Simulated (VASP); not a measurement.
# YSe (Fm-3m) in VASP: a series of runs, part 2 of 3

VASP 6.6.1. The steps go on from the part before.

### 5 Single point, PBEsol (cell relaxed at 4 GPa)

Contents of INCAR:

```
SYSTEM = YSe
PREC = Accurate
ENCUT = 520
EDIFF = 1E-6
ISMEAR = -1
SIGMA = 0.05
LREAL = .FALSE.
LASPH = .TRUE.
NELM = 60
ALGO = Normal
ISIF = 2
LWAVE = .FALSE.
LCHARG = .FALSE.
GGA = PS
NBANDS = 16
```

Contents of KPOINTS:

```
regular mesh
0
G
  14 14 14
  0 0 0
```

Contents of POSCAR:

```
YSe
1.0
    0.0000000000      2.8054528478      2.8054528478
    2.8054528478      0.0000000000      2.8054528478
    2.8054528478      2.8054528478      0.0000000000
Y Se
1 1
Direct
    0.5000000000      0.5000000000      0.5000000000
    0.0000000000      0.0000000000      0.0000000000
```

Potentials or basis: VASP PAW PBE potentials, release 64 (Y_sv, Se).

On the command line:

```
$ cat potpaw_PBE.64/Y_sv/POTCAR potpaw_PBE.64/Se/POTCAR > POTCAR
$ mpirun -np 1 vasp_std > vasp.out
```

OUTCAR:

```text
SYSTEM = YSe
   PREC = Accurate
   ENCUT = 520
   EDIFF = 1E-6
   ISMEAR = -1
   LREAL = .FALSE.
   LASPH = .TRUE.
   NELM = 60
   ISIF = 2
   GGA = PS

 ion  position               nearest neighbor table
   1  0.500  0.500  0.500-   2 2.81   2 2.81   2 2.81   2 2.81   2 2.81   2 2.81
   2  0.000  0.000  0.000-   1 2.81   1 2.81   1 2.81   1 2.81   1 2.81   1 2.81

  LATTYP: Found a face centered cubic cell.
 ALAT       =     5.6109056956

  Lattice vectors:

 A1 = (   0.0000000000,   2.8054528478,   2.8054528478)
 A2 = (   2.8054528478,   0.0000000000,   2.8054528478)
 A3 = (   2.8054528478,   2.8054528478,   0.0000000000)

Analysis of symmetry for initial positions (statically):
=====================================================================
 Subroutine PRICEL returns:
 Original cell was already a primitive cell.

 Routine SETGRP: Setting up the symmetry group for a
 face centered cubic supercell.

 Subroutine GETGRP returns: Found 48 space group operations
 (whereof 48 operations were pure point group operations)
 out of a pool of 48 trial point group operations.

The static configuration has the point symmetry O_h .

Analysis of symmetry for dynamics (positions and initial velocities):
=====================================================================
 Subroutine PRICEL returns:
 Original cell was already a primitive cell.

 Routine SETGRP: Setting up the symmetry group for a
 face centered cubic supercell.

 Subroutine GETGRP returns: Found 48 space group operations
 (whereof 48 operations were pure point group operations)
 out of a pool of 48 trial point group operations.

The dynamic configuration has the point symmetry O_h .

 Subroutine INISYM returns: Found 48 space group operations
 (whereof 48 operations are pure point group operations),
 and found     1 'primitive' translations

----------------------------------------------------------------------------------------

                                     Primitive cell

  volume of cell :      44.1610

  direct lattice vectors                    reciprocal lattice vectors
     0.000000000  2.805452848  2.805452848    -0.178224346  0.178224346  0.178224346
     2.805452848  0.000000000  2.805452848     0.178224346 -0.178224346  0.178224346
     2.805452848  2.805452848  0.000000000     0.178224346  0.178224346 -0.178224346

  length of vectors
     3.967509466  3.967509466  3.967509466     0.308693623  0.308693623  0.308693623

  position of ions in fractional coordinates (direct lattice)
     0.500000000  0.500000000  0.500000000
     0.000000000  0.000000000  0.000000000

  ion indices of the primitive-cell ions
   primitive index   ion index
                 1           1
                 2           2

----------------------------------------------------------------------------------------

 KPOINTS: regular mesh

Automatic generation of k-mesh.
 Grid dimensions read from file:
 generate k-points for:   14   14   14

 Generating k-lattice:

  Cartesian coordinates                     Fractional coordinates (reciprocal lattice)
    -0.012730310  0.012730310  0.012730310     0.071428571  0.000000000  0.000000000
     0.012730310 -0.012730310  0.012730310     0.000000000  0.071428571  0.000000000
     0.012730310  0.012730310 -0.012730310     0.000000000  0.000000000  0.071428571

  Length of vectors
     0.022049545  0.022049545  0.022049545

  Shift w.r.t. Gamma in fractional coordinates (k-lattice)
     0.000000000  0.000000000  0.000000000

 Subroutine IBZKPT returns following result:
 ===========================================

 Found    104 irreducible k-points:

 Following reciprocal coordinates:
            Coordinates               Weight
  0.000000  0.000000  0.000000      1.000000
  0.071429  0.000000  0.000000      8.000000
  0.142857  0.000000  0.000000      8.000000
  0.214286  0.000000  0.000000      8.000000
  0.285714  0.000000  0.000000      8.000000
  0.357143  0.000000  0.000000      8.000000
[... 16 lines left out ...]
  0.214286  0.142857  0.000000     24.000000
  0.285714  0.142857  0.000000     24.000000
 [... further k-points ...]
   k-points           NKPTS =    104   k-points in BZ     NKDIM =    104   number of bands    NBANDS=     16
   number of dos      NEDOS =    301   number of ions     NIONS =      2
   total plane-waves  NPLWV =  27000
   dimension x,y,z NGX =    30 NGY =   30 NGZ =   30
   dimension x,y,z NGXF=    60 NGYF=   60 NGZF=   60
   ions per type =               1   1
   NGX,Y,Z   is equivalent  to a cutoff of  12.57, 12.57, 12.57 a.u.
   NGXF,Y,Z  is equivalent  to a cutoff of  25.14, 25.14, 25.14 a.u.
 SYSTEM =  YSe
   PREC   = accura    normal or accurate (medium, high low for compatibility)
   ISTART =      0    job   : 0-new  1-cont  2-samecut
   ICHARG =      2    charge: 1-file 2-atom 10-const
   ISPIN  =      1    spin polarized calculation?
   LNONCOLLINEAR =      F non collinear calculations
   LSORBIT =      F    spin-orbit coupling
   LASPH  =      T    aspherical Exc in radial PAW
   ENCUT  =  520.0 eV  38.22 Ry    6.18 a.u.   7.38  7.38  7.38*2*pi/ulx,y,z
   NELM   =     60;   NELMIN=  2; NELMDL= -5     # of ELM steps
   EDIFF  = 0.1E-05   stopping-criterion for ELM
   LREAL  =      F    real-space projection
   EDIFFG = 0.1E-04   stopping-criterion for IOM
   NSW    =      0    number of steps for IOM
   IBRION =     -1    ionic relax: 0-MD 1-quasi-New 2-CG
   NFREE  =      0    steps in history (QN), initial steepest desc. (CG)
   ISIF   =      2    stress and relaxation
   ISYM   =      2    0-nonsym 1-usesym 2-fastsym
   POTIM  = 0.5000    time-step for ionic-motion
   TEBEG  =    0.0;   TEEND  =   0.0 temperature during run
   PSTRESS=    0.0 pullay stress
   NELECT =      17.0000    total number of electrons
   NUPDOWN=      -1.0000    fix difference up-down
   EMIN   =  10.00;   EMAX   =-10.00  energy-range for DOS
   EFERMI =   0.00;   METHOD = LEGACY
   ISMEAR =    -1;   SIGMA  =   0.05  broadening in eV -4-tet -1-fermi 0-gaus
   EFERMI_NEDOS =   21; number of points for ismear=-14 and -15
   IALGO  =     38    algorithm
   IMIX   =      4    mixing-type and parameters
     AMIX     =   0.40;   BMIX     =  1.00
     AMIX_MAG =   1.60;   BMIX_MAG =  1.00
  volume/ion in A,a.u.               =      22.08       149.01
  Fermi-wavevector in a.u.,A,eV,Ry     =   1.190908  2.250490 19.296620  1.418262
  Thomas-Fermi vector in A             =   2.326982
   LORBIT       =      0    0 simple, 1 ext, 2 COOP (PROOUT), +10 PAW based schemes
   GGA     = PS    functional components
   LHFCALC =     F    Hartree Fock is set to
   AEXX    =    0.0000 exact exchange contribution
   IVDW    =     0    specifies the selected vdW correction
   LEPSILON=     F    determine dielectric tensor
   LRPA    =     F    only Hartree local field effects (RPA)
 non-spin polarized calculation
  energy-cutoff  :      520.00
  volume of cell :       44.16
 maximum number of plane-waves:      1243
 NGX is ok and might be reduce to    30
   NGX = 15   NGY = 15   NGZ = 15

 number of electron      16.9999999 magnetization

 Free energy of the ion-electron system (eV)
  ---------------------------------------------------
  ext. energy  EPLUGINS =         0.00000000
  ---------------------------------------------------
  free energy    TOTEN  =       -14.36479025 eV

  energy without entropy =      -14.35566968  energy(sigma->0) =      -14.36022996

 E-fermi :   6.3444     XC(G=0): -10.6503

 val. band max:        6.3443565034   @ k =   0.3571   0.1429   0.0714
 cond. band min:       6.3504347104   @ k =   0.5000   0.2857   0.1429
 fundamental gap:      0.0060782070
 Fermi energy:         6.3443759601

 k-point     1 :       0.0000    0.0000    0.0000
  band No.  band energies     occupation
      1     -36.9743      2.00000
      2     -16.9770      2.00000
      3     -16.9770      2.00000
      4     -16.9770      2.00000
      5      -9.0125      2.00000
      6       3.4119      2.00000
[... 8 lines left out ...]
     15      12.5432      0.00000
     16      19.0838      0.00000
[... 419 lines left out ...]
 k-point    24 :       0.2857    0.1429    0.0000
  band No.  band energies     occupation
      1     -36.9605      2.00000
      2     -17.1661      2.00000
      3     -17.0137      2.00000
      4     -17.0064      2.00000
      5      -8.3936      2.00000
      6       0.6848      2.00000
[... 8 lines left out ...]
     15      14.2540      0.00000
     16      15.1546      0.00000

 [... further k-points ...]
[... 5 lines left out ...]
  --------------------------------------------------------------------------------------
  -------------------------------------------------------------------------------------
  Total        1.1338102      1.1338102      1.1338102      0.0000000      0.0000000      0.0000000
  in kB       41.1350482     41.1350482     41.1350482      0.0000000      0.0000000      0.0000000
  external PRESSURE =      41.1350482 kB  Pullay stress =       0.0000000 kB

 VOLUME and BASIS-vectors are now :
 -----------------------------------------------------------------------------
  energy-cutoff  :      520.00
  volume of cell :       44.16
      direct lattice vectors                 reciprocal lattice vectors
     0.000000000  2.805452848  2.805452848    -0.178224346  0.178224346  0.178224346
     2.805452848  0.000000000  2.805452848     0.178224346 -0.178224346  0.178224346
     2.805452848  2.805452848  0.000000000     0.178224346  0.178224346 -0.178224346

 POSITION                                       TOTAL-FORCE (eV/Angst)
 -----------------------------------------------------------------------------------
      2.80545      2.80545      2.80545        -0.000000     -0.000000     -0.000000
      0.00000      0.00000      0.00000         0.000000      0.000000      0.000000
 -----------------------------------------------------------------------------------
    total drift:                                0.000000     -0.000000      0.000000

  FREE ENERGIE OF THE ION-ELECTRON SYSTEM (eV)
  ---------------------------------------------------
  free  energy   TOTEN  =       -14.3647902521 eV

  energy  without entropy=      -14.3556696773  energy(sigma->0) =      -14.36022996
```

stdout:

```text
POSCAR found type information on POSCAR Y Se
 POSCAR found :  2 types and       2 ions
 scaLAPACK will be used
 -----------------------------------------------------------------------------
|                                                                             |
|                                                                             |
|     You enforced a specific xc type in the INCAR file but a different       |
|     I HOPE YOU KNOW WHAT YOU ARE DOING!                                     |
|                                                                             |
 -----------------------------------------------------------------------------

 LDA part: xc-table for (Slater+PW92), standard interpolation
 POSCAR, INCAR and KPOINTS ok, starting setup
 FFT: planning ... GRIDC
 FFT: planning ... GRID_SOFT
 FFT: planning ... GRID
 WAVECAR not read
 entering main loop
```

Wall time 38 s (1 thread of Intel Xeon 6975P-C (Granite Rapids), shared host); peak memory 0.24 GiB.

Results:

| Quantity | Value |
| --- | --- |
| Free energy | -14.3648 eV |
| Pressure | 4.1 GPa |
| Band gap on the k mesh | none (metal or under the smearing width) |

Caveat: the PAW data sets were made with another functional, which shifts forces and pressure a little.

### 6 Single point, PBEsol (cell relaxed at 2 GPa)

Contents of INCAR:

```
ALGO = Normal
EDIFF = 1E-6
ENCUT = 520
GGA = PS
ISIF = 2
ISMEAR = -1
LASPH = True
LCHARG = False
LREAL = False
LWAVE = False
NBANDS = 16
NELM = 80
PREC = Accurate
SIGMA = 0.05
```

Contents of KPOINTS:

```
k-points
0
Gamma
  14 14 14
```

Contents of POSCAR:

```
YSe
1.0
    0.0000000000      2.8244921108      2.8244921108
    2.8244921108      0.0000000000      2.8244921108
    2.8244921108      2.8244921108      0.0000000000
Y Se
1 1
Direct
    0.5000000000      0.5000000000      0.5000000000
    0.0000000000      0.0000000000      0.0000000000
```

Potentials or basis: VASP PAW PBE potentials, release 64 (Y_sv, Se).

On the command line:

```
$ cat potpaw_PBE.64/Y_sv/POTCAR potpaw_PBE.64/Se/POTCAR > POTCAR
$ mpirun -np 1 vasp_std > vasp.out
```

Run time: 34 s. Hardware: 1 thread of Intel Xeon 6975P-C (Granite Rapids), shared host; peak memory 0.25 GiB.

The run converged. Its results:

- Free energy: -14.3822 eV
- Pressure: 2.1 GPa
- Band gap on the k mesh: none (metal or under the smearing width)

Levels at points of the mesh, in eV from the Fermi level:
```
           k point  band 6  band 7  band 8  band 9  band 10  band 11  band 12  band 13
(0.00, 0.00, 0.00)   -2.95   -2.95   -2.95   -0.24    -0.24    -0.24     0.59     0.59
(0.50, 0.00, 0.00)   -7.02   -4.96   -4.96    1.79     2.44     2.44     2.54     5.76
(0.50, 0.50, 0.00)   -5.48   -3.84   -3.84   -2.29     1.77     2.71     3.39     3.39
```

Caveat: the PAW data sets were made with another functional, which shifts forces and pressure a little.

[end of part 2 of 3]
